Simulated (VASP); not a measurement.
# B16N16O (a cell with a defect) in VASP: notebook

Runs on B16N16O (a cell with a defect). Level: PBE. Tasks: single point.

Everything below comes from runs of VASP 6.6.1. Logs are shortened: lines on timing, memory, paths and dates and some standing lists are left out, and cuts for length are marked.

### Step 1. The cell of the first run

The cell holds a defect, 33 atoms: a = 6.277 Å, b = 6.277 Å, c = 6.277 Å, α = 109.47°, β = 109.47°, γ = 109.47°.

### Step 2. Single point, PBE

Contents of INCAR:

```
PREC = Accurate ; ENCUT = 520
EDIFF = 1E-6 ; ISMEAR = -1
SIGMA = 0.01 ; LREAL = Auto
LASPH = True ; NELM = 120
ALGO = Normal ; ISIF = 2
LWAVE = False ; LCHARG = False
GGA = PE ; NBANDS = 89
GGA_COMPAT = False
```

Contents of KPOINTS:

```
Automatic mesh
0
Gamma
  1 1 1
  0.25 0.25 0.25
```

Contents of POSCAR:

```
B16N16O
1.0
   -3.6241103800      3.6241103800     -3.6241103800
    3.6241103800      3.6241103800      3.6241103800
    3.6241103800     -3.6241103800     -3.6241103800
B N O
16 16 1
Direct
   -0.0257352270     -0.0003810759     -0.0230213175
    0.0053243273      0.2555072218      0.7479217779
    0.0175595489      0.5093483238      0.5048387500
    0.0046565666      0.7445427260      0.2399983881
    0.2343759749     -0.0003797896      0.7168600555
    0.2597343262      0.2546946132      0.4950708615
    0.2525093426      0.4898852457      0.2504276312
    0.2808337933      0.7318947604      0.0234345968
    0.5102280549     -0.0003891977      0.5096406590
    0.5485522401      0.2673327488      0.2911543794
    0.5078296886      0.4898872399     -0.0048896494
    0.4973980835      0.7445412755      0.7472542587
    0.7670240530     -0.0003888896      0.2528242703
    0.7524723413      0.2546964211      0.0023342837
    0.7622395231      0.5093492446      0.7601585795
    0.7494321143      0.7437254179      0.4920298454
    0.0122945613     -0.0003808766      0.2405767933
   -0.0085753932      0.2553330947     -0.0053368904
    0.0182448803      0.5157580334      0.7608443342
   -0.0036577011      0.7438968276      0.4783046456
    0.1728263430     -0.0003815452     -0.0845771835
    0.2520619462      0.2553340864      0.7340214006
    0.2565169456      0.4996169202      0.4991114713
    0.2620606236      0.7392795392      0.2598493571
    0.4979750644     -0.0003807923      0.7549013345
    0.5223944530      0.2599488760      0.5201826910
    0.5021031513      0.4834762737      0.2447031738
    0.5172444046      0.7392756893      0.0046584561
    0.7572761821     -0.0003818666      0.4998794110
    0.7775810963      0.2599540122      0.2649968932
    0.7565146060      0.4996175352     -0.0008850720
    0.7357083929      0.7438971051      0.7389432476
    0.3534663312     -0.0003806232      0.0960630943
```

Potentials or basis: VASP PAW PBE potentials, release 64 (B, N, O).

Run with:

```bash
$ cat potpaw_PBE.64/B/POTCAR potpaw_PBE.64/N/POTCAR potpaw_PBE.64/O/POTCAR > POTCAR
$ mpirun -np 1 vasp_std > vasp.out
```

OUTCAR:

```text
PREC = Accurate
   ENCUT = 520
   EDIFF = 1E-6
   ISMEAR = -1
   LREAL = Auto
   LASPH = True
   NELM = 120
   ISIF = 2
   GGA = PE

 ion  position               nearest neighbor table
   1  0.974  1.000  0.977-  21 1.42  18 1.54  32 1.54  17 1.59
   2  0.005  0.256  0.748-  29 1.57  22 1.58  18 1.58  19 1.58
   3  0.018  0.509  0.505-  30 1.53  23 1.53  20 1.58  19 1.59
   4  0.005  0.745  0.240-  20 1.52  31 1.54  17 1.58  24 1.59
   5  0.234  1.000  0.717-  21 1.42  22 1.54  20 1.54  25 1.59
   6  0.260  0.255  0.495-  22 1.52  23 1.54  17 1.58  26 1.59
[... 12 lines left out ...]
  19  0.018  0.516  0.761-   8 1.58   2 1.58  15 1.59   3 1.59
  20  0.996  0.744  0.478-   4 1.52   5 1.54   3 1.58  16 1.58
  21  0.173  1.000  0.915-  33 1.31   5 1.42   1 1.42
  22  0.252  0.255  0.734-   6 1.52   5 1.54  11 1.58   2 1.58
  23  0.257  0.500  0.499-   7 1.53   3 1.53   6 1.54  12 1.54
  24  0.262  0.739  0.260-   8 1.51   7 1.53   9 1.59   4 1.59
  25  0.498  1.000  0.755-   9 1.57  14 1.58  12 1.58   5 1.59
  26  0.522  0.260  0.520-  10 1.51  15 1.53   9 1.59   6 1.59
  27  0.502  0.483  0.245-  10 1.58  16 1.58   7 1.59  11 1.59
  28  0.517  0.739  0.005-   8 1.51  11 1.53  13 1.59  12 1.59
  29  0.757  1.000  0.500-   9 1.57  13 1.57   2 1.57  16 1.57
  30  0.778  0.260  0.265-  10 1.51   3 1.53  13 1.59  14 1.59
  31  0.757  0.500  0.999-  11 1.53  15 1.53  14 1.54   4 1.54
  32  0.736  0.744  0.739-  12 1.52   1 1.54  15 1.58  16 1.58
  33  0.353  1.000  0.096-  21 1.31  10 1.44   8 1.44

  LATTYP: Found a body centered cubic cell.
 ALAT       =     7.2482207600

  Lattice vectors:

 A1 = (  -3.6241103800,   3.6241103800,  -3.6241103800)
 A2 = (   3.6241103800,   3.6241103800,   3.6241103800)
 A3 = (   3.6241103800,  -3.6241103800,  -3.6241103800)

Analysis of symmetry for initial positions (statically):
=====================================================================
 Subroutine PRICEL returns:
 Original cell was already a primitive cell.

 Routine SETGRP: Setting up the symmetry group for a
 body centered cubic supercell.

 Subroutine GETGRP returns: Found  1 space group operations
 (whereof  1 operations were pure point group operations)
 out of a pool of 48 trial point group operations.

The static configuration has the point symmetry C_1 .

Analysis of symmetry for dynamics (positions and initial velocities):
=====================================================================
 Subroutine PRICEL returns:
 Original cell was already a primitive cell.

 Routine SETGRP: Setting up the symmetry group for a
 body centered cubic supercell.

 Subroutine GETGRP returns: Found  1 space group operations
 (whereof  1 operations were pure point group operations)
 out of a pool of 48 trial point group operations.

The dynamic configuration has the point symmetry C_1 .

 Subroutine INISYM returns: Found  1 space group operations
 (whereof  1 operations are pure point group operations),
 and found     1 'primitive' translations

----------------------------------------------------------------------------------------

                                     Primitive cell

  volume of cell :     190.3988

  direct lattice vectors                    reciprocal lattice vectors
    -3.624110380  3.624110380 -3.624110380     0.000000000  0.137964893 -0.137964893
     3.624110380  3.624110380  3.624110380     0.137964893  0.137964893  0.000000000
     3.624110380 -3.624110380 -3.624110380     0.137964893  0.000000000 -0.137964893

  length of vectors
     6.277143310  6.277143310  6.277143310     0.195111823  0.195111823  0.195111823

  position of ions in fractional coordinates (direct lattice)
     0.974264773  0.999618924  0.976978682
     0.005324327  0.255507222  0.747921778
     0.017559549  0.509348324  0.504838750
     0.004656567  0.744542726  0.239998388
     0.234375975  0.999620210  0.716860055
     0.259734326  0.254694613  0.495070861
[... 25 lines left out ...]
     0.735708393  0.743897105  0.738943248
     0.353466331  0.999619377  0.096063094

  ion indices of the primitive-cell ions
   primitive index   ion index
                 1           1
                 2           2
                 3           3
                 4           4
                 5           5
                 6           6
[... 25 lines left out ...]
                32          32
                33          33

----------------------------------------------------------------------------------------

 KPOINTS: Automatic mesh

Automatic generation of k-mesh.
 Grid dimensions read from file:
 generate k-points for:    1    1    1

 Generating k-lattice:

  Cartesian coordinates                     Fractional coordinates (reciprocal lattice)
     0.000000000  0.137964893 -0.137964893     1.000000000  0.000000000  0.000000000
     0.137964893  0.137964893  0.000000000     0.000000000  1.000000000  0.000000000
     0.137964893  0.000000000 -0.137964893     0.000000000  0.000000000  1.000000000

  Length of vectors
     0.195111823  0.195111823  0.195111823

  Shift w.r.t. Gamma in fractional coordinates (k-lattice)
     0.250000000  0.250000000  0.250000000

 Subroutine IBZKPT returns following result:
 ===========================================

 Found      1 irreducible k-points:

 Following reciprocal coordinates:
            Coordinates               Weight
  0.250000  0.250000  0.250000      2.000000
   k-points           NKPTS =      1   k-points in BZ     NKDIM =      1   number of bands    NBANDS=     89
   number of dos      NEDOS =    301   number of ions     NIONS =     33
   total plane-waves  NPLWV = 110592
   dimension x,y,z NGX =    48 NGY =   48 NGZ =   48
   dimension x,y,z NGXF=    96 NGYF=   96 NGZF=   96
   ions per type =              16  16   1
   NGX,Y,Z   is equivalent  to a cutoff of  12.71, 12.71, 12.71 a.u.
   NGXF,Y,Z  is equivalent  to a cutoff of  25.42, 25.42, 25.42 a.u.
 SYSTEM =  unknown system
   PREC   = accura    normal or accurate (medium, high low for compatibility)
   ISTART =      0    job   : 0-new  1-cont  2-samecut
   ICHARG =      2    charge: 1-file 2-atom 10-const
   ISPIN  =      1    spin polarized calculation?
   LNONCOLLINEAR =      F non collinear calculations
   LSORBIT =      F    spin-orbit coupling
   LASPH  =      T    aspherical Exc in radial PAW
   ENCUT  =  520.0 eV  38.22 Ry    6.18 a.u.  11.67 11.67 11.67*2*pi/ulx,y,z
   NELM   =    120;   NELMIN=  2; NELMDL= -5     # of ELM steps
   EDIFF  = 0.1E-05   stopping-criterion for ELM
   LREAL  =      T    real-space projection
   EDIFFG = 0.1E-04   stopping-criterion for IOM
   NSW    =      0    number of steps for IOM
[... 5 lines left out ...]
   TEBEG  =    0.0;   TEEND  =   0.0 temperature during run
   PSTRESS=    0.0 pullay stress
   NELECT =     134.0000    total number of electrons
   NUPDOWN=      -1.0000    fix difference up-down
   EMIN   =  10.00;   EMAX   =-10.00  energy-range for DOS
   EFERMI =   0.00;   METHOD = LEGACY
   ISMEAR =    -1;   SIGMA  =   0.01  broadening in eV -4-tet -1-fermi 0-gaus
   EFERMI_NEDOS =   21; number of points for ismear=-14 and -15
   IALGO  =     38    algorithm
   IMIX   =      4    mixing-type and parameters
     AMIX     =   0.40;   BMIX     =  1.00
     AMIX_MAG =   1.60;   BMIX_MAG =  1.00
  volume/ion in A,a.u.               =       5.77        38.94
  Fermi-wavevector in a.u.,A,eV,Ry     =   1.456202  2.751823 28.851492  2.120525
  Thomas-Fermi vector in A             =   2.573148
   LORBIT       =      0    0 simple, 1 ext, 2 COOP (PROOUT), +10 PAW based schemes
   GGA     = PE    functional components
   LHFCALC =     F    Hartree Fock is set to
   AEXX    =    0.0000 exact exchange contribution
   IVDW    =     0    specifies the selected vdW correction
   LEPSILON=     F    determine dielectric tensor
   LRPA    =     F    only Hartree local field effects (RPA)
 non-spin polarized calculation
  energy-cutoff  :      520.00
  volume of cell :      190.40
 maximum number of plane-waves:      5072
 NGX is ok and might be reduce to    48
   NGX = 23   NGY = 23   NGZ = 23

 number of electron     134.0000003 magnetization

 Free energy of the ion-electron system (eV)
  ---------------------------------------------------
  ext. energy  EPLUGINS =         0.00000000
  ---------------------------------------------------
  free energy    TOTEN  =      -276.90986580 eV

  energy without entropy =     -276.90986580  energy(sigma->0) =     -276.90986580

 E-fermi :   9.2976     XC(G=0): -12.9364

 val. band max:        8.9782877302   @ k =   0.2500   0.2500   0.2500
 cond. band min:      13.8495931579   @ k =   0.2500   0.2500   0.2500
 fundamental gap:      4.8713054277
 Fermi energy:         9.2975837565

 k-point     1 :       0.2500    0.2500    0.2500
  band No.  band energies     occupation
      1     -16.4934      2.00000
      2     -11.3624      2.00000
      3     -11.3406      2.00000
      4     -11.2957      2.00000
      5     -10.1661      2.00000
      6      -8.4232      2.00000
[... 71 lines left out ...]
     78      15.8601      0.00000
     79      16.2110      0.00000
 [bands above 79 left out]

------------------------ aborting loop because EDIFF is reached ----------------------------------------

  FORCE on cell =-STRESS in cart. coord.  units (eV):
  Direction    XX          YY          ZZ          XY          YZ          ZX
  --------------------------------------------------------------------------------------
  -------------------------------------------------------------------------------------
  Total       15.7800901     15.7790318     43.6741072      0.0625667      0.0022592     -0.0012975
  in kB      132.7870796    132.7781744    367.5110291      0.5264893      0.0190107     -0.0109181
  external PRESSURE =     211.0254277 kB  Pullay stress =       0.0000000 kB

 VOLUME and BASIS-vectors are now :
 -----------------------------------------------------------------------------
  energy-cutoff  :      520.00
  volume of cell :      190.40
      direct lattice vectors                 reciprocal lattice vectors
    -3.624110380  3.624110380 -3.624110380     0.000000000  0.137964893 -0.137964893
     3.624110380  3.624110380  3.624110380     0.137964893  0.137964893  0.000000000
     3.624110380 -3.624110380 -3.624110380     0.137964893  0.000000000 -0.137964893

 POSITION                                       TOTAL-FORCE (eV/Angst)
 -----------------------------------------------------------------------------------
      3.63256      3.61289     -3.44879         0.013385     -0.013783      0.001447
      3.61724     -1.76527     -1.80386        -0.000126     -0.003010     -0.003791
      3.61189      0.07998     -0.04729         0.014318      0.002118     -0.003982
      3.55121      1.84540      1.81165        -0.005393      0.017602      0.001007
      5.37131      1.87416      0.17535        -0.014380      0.014204      0.004062
      1.77593      0.07016     -1.81246        -0.017887      0.003961      0.001207
[... 25 lines left out ...]
      2.70769      2.68424     -2.64834        -0.012944      0.002084     -0.001481
      2.68987      4.55559      1.99359        -0.000284     -0.001990     -0.194347
 -----------------------------------------------------------------------------------
    total drift:                                0.000156     -0.001122      0.001817

  FREE ENERGIE OF THE ION-ELECTRON SYSTEM (eV)
  ---------------------------------------------------
  free  energy   TOTEN  =      -276.9098658045 eV

  energy  without entropy=     -276.9098658045  energy(sigma->0) =     -276.90986580
```

Run time: 2.5 min. Hardware: 1 thread of Intel Xeon 8259CL, shared host; peak memory 0.33 GiB.

Results:

```
Free energy            : -276.9099 eV
Pressure               : 21.1 GPa
Largest force          : 0.212 eV/Å
Band gap on the k mesh : 4.87 eV
```

Forces in eV/Å, atoms in the order of the input:
```
B    0.013 -0.014  0.001
B    0.000 -0.003 -0.004
B    0.014  0.002 -0.004
B   -0.005  0.018  0.001
B   -0.014  0.014  0.004
B   -0.018  0.004  0.001
B   -0.015 -0.002 -0.004
B   -0.017 -0.018 -0.007
B   -0.001  0.001  0.008
B    0.019  0.019 -0.007
B   -0.003 -0.015 -0.004
B    0.020 -0.004  0.002
B   -0.001  0.003  0.005
B    0.004 -0.019  0.001
B    0.002  0.014 -0.004
B    0.003  0.000 -0.004
N   -0.009  0.009 -0.002
N   -0.002  0.014 -0.001
N    0.006  0.006  0.007
N    0.002 -0.013 -0.002
N    0.000  0.000  0.212
N    0.014 -0.001 -0.002
N    0.000  0.000  0.000
N    0.018 -0.004 -0.001
N    0.009 -0.009 -0.003
N    0.004 -0.018 -0.001
N   -0.006 -0.006  0.007
N   -0.003  0.019 -0.001
N   -0.001  0.000  0.000
N   -0.018  0.004 -0.001
N    0.000  0.001  0.000
N   -0.013  0.002 -0.001
O    0.000 -0.002 -0.194
```

Caveat: the k points lie up to 1.23 Å⁻¹ apart, too coarse for converged energies, forces and pressures.

### Step 3. Single point, PBE

Contents of INCAR:

```
PREC = Accurate
ENCUT = 520
EDIFF = 1E-6
ISMEAR = -1
SIGMA = 0.01
LREAL = Auto
LASPH = True
NELM = 120
ALGO = Normal
ISIF = 2
LWAVE = False
LCHARG = False
GGA = PE
NBANDS = 89
GGA_COMPAT = False
```

KPOINTS is that of step 2.

Contents of POSCAR:

```
B16N16O
1.0
   -3.6241103800      3.6241103800     -3.6241103800
    3.6241103800      3.6241103800      3.6241103800
    3.6241103800     -3.6241103800     -3.6241103800
B N O
16 16 1
Direct
    0.0101408598      0.0123426523      0.0101658634
    0.0101425945      0.2676630284      0.7548470020
   -0.0093127124      0.5026149679      0.5004392808
   -0.0093145292      0.7579346430      0.2451173881
    0.2445311345     -0.0004499652      0.7420538939
    0.2453368747      0.2547724160      0.4900057133
    0.2327123688      0.5309378333      0.2734403033
    0.2453366326      0.7475036117     -0.0027237854
    0.5004143284      0.0171676916      0.5028525408
    0.5004157211      0.2243569491      0.2269897073
    0.5004156985      0.4844876377     -0.0331404141
    0.5004139196      0.7603488025      0.7596698791
    0.7554898253      0.0025795343      0.2523535280
    0.7562961721      0.2554315954     -0.0020645934
    0.7554898891      0.5098492776      0.7450817233
    0.7681127975      0.7986400683      0.5411425988
    0.0004118041      0.0066200482      0.2491236959
    0.0165691035      0.2683557516      0.0108600170
    0.0004135559      0.5066207848      0.7491246739
   -0.0157446328      0.7521988630      0.4947030527
    0.2446935355     -0.0141911725     -0.0110403300
    0.2446939131      0.2464560236      0.7283113142
    0.2400848472      0.5121748225      0.5098625478
    0.2400847351      0.7673594106      0.2546783402
    0.5004136592      0.0073930472      0.7498973261
    0.5004139023      0.2624147895      0.4905788607
    0.5004164787      0.4229231642      0.1654253761
    0.5004140626      0.7480771164      0.0049181894
    0.7607430843      0.0276884587      0.5150072095
    0.7561356277      0.2415282843      0.2446802305
    0.7561352017      0.5021764075     -0.0159693164
    0.7607424030      0.7725031650      0.7701908074
    0.5004086437     -0.3964531605      0.3460514852
```

Potentials or basis: VASP PAW PBE potentials, release 64 (B, N, O).

Run with:

```bash
$ cat potpaw_PBE.64/B/POTCAR potpaw_PBE.64/N/POTCAR potpaw_PBE.64/O/POTCAR > POTCAR
$ mpirun -np 1 vasp_std > vasp.out
```

OUTCAR:

```text
PREC = Accurate
   ENCUT = 520
   EDIFF = 1E-6
   ISMEAR = -1
   LREAL = Auto
   LASPH = True
   NELM = 120
   ISIF = 2
   GGA = PE

 ion  position               nearest neighbor table
   1  0.010  0.012  0.010-  32 1.53  17 1.53  21 1.58  18 1.59
   2  0.010  0.268  0.755-  29 1.53  19 1.53  22 1.58  18 1.59
   3  0.991  0.503  0.500-  23 1.53  19 1.53  30 1.58  20 1.59
   4  0.991  0.758  0.245-  24 1.53  17 1.53  31 1.58  20 1.59
[... 348 lines left out ...]
  -------------------------------------------------------------------------------------
  Total       43.6781017     15.7755636     15.7755636     -0.0003576     -0.0664577      0.0003576
  in kB      367.5446427    132.7489898    132.7489898     -0.0030095     -0.5592311      0.0030093
  external PRESSURE =     211.0142074 kB  Pullay stress =       0.0000000 kB

 VOLUME and BASIS-vectors are now :
 -----------------------------------------------------------------------------
  energy-cutoff  :      520.00
  volume of cell :      190.40
      direct lattice vectors                 reciprocal lattice vectors
    -3.624110380  3.624110380 -3.624110380     0.000000000  0.137964893 -0.137964893
     3.624110380  3.624110380  3.624110380     0.137964893  0.137964893  0.000000000
     3.624110380 -3.624110380 -3.624110380     0.137964893  0.000000000 -0.137964893

 POSITION                                       TOTAL-FORCE (eV/Angst)
 -----------------------------------------------------------------------------------
      0.04482      0.04464     -0.02886         0.004169      0.014794     -0.002566
      3.66893     -1.72885     -1.80237         0.004169      0.002566     -0.014794
      0.04482      3.59825     -3.58248         0.004612     -0.002517      0.014890
      0.04482      5.44886     -1.73185         0.004612     -0.014890      0.002517
      5.42556      1.81940      0.04699         0.003355     -0.000022      0.000022
      1.81003      0.03662     -1.74164        -0.001967      0.017913      0.004814
[... 25 lines left out ...]
      2.83388      2.76539     -2.74863         0.001045     -0.017583     -0.003147
      1.62791      2.74673     -0.88034         0.197594      0.000411     -0.000411
 -----------------------------------------------------------------------------------
    total drift:                               -0.001086     -0.052101     -0.050783

  FREE ENERGIE OF THE ION-ELECTRON SYSTEM (eV)
  ---------------------------------------------------
  free  energy   TOTEN  =      -276.9098527111 eV

  energy  without entropy=     -276.9098527111  energy(sigma->0) =     -276.90985271
```

Run time: 2.4 min. Hardware: 1 thread of Intel Xeon 8259CL, shared host; peak memory 0.32 GiB.

What came out:

| Property | Result |
| --- | --- |
| Free energy | -276.9099 eV |
| Pressure | 21.1 GPa |
| Largest force | 0.218 eV/Å |
| Band gap on the k mesh | 4.87 eV |

Forces on the atoms (eV/Å):
```
B    0.004  0.015 -0.003
B    0.004  0.003 -0.015
B    0.005 -0.003  0.015
B    0.005 -0.015  0.003
B    0.003  0.000  0.000
B   -0.002  0.018  0.005
B    0.010 -0.020  0.020
B   -0.002 -0.005 -0.018
B   -0.009 -0.001  0.000
B   -0.002 -0.012 -0.012
B   -0.002  0.012  0.012
B   -0.009  0.000  0.001
B   -0.002 -0.018 -0.004
B    0.004  0.001 -0.001
B   -0.002  0.004  0.018
B    0.010  0.019 -0.019
N    0.001  0.000  0.000
N   -0.006  0.004 -0.004
N    0.001  0.000  0.000
N   -0.006 -0.004  0.004
N    0.001  0.003  0.014
N    0.001 -0.014 -0.003
N    0.001 -0.003 -0.018
N    0.001  0.018  0.003
N    0.000  0.000  0.000
N    0.004  0.007  0.008
N   -0.218  0.000  0.000
N    0.004 -0.008 -0.007
N    0.001  0.003  0.018
N    0.002  0.014  0.003
N    0.002 -0.003 -0.014
N    0.001 -0.018 -0.003
O    0.198  0.000  0.000
```

Caveat: the k points lie up to 1.23 Å⁻¹ apart, too coarse for converged energies, forces and pressures.

(Continued in part 2 of 2.)
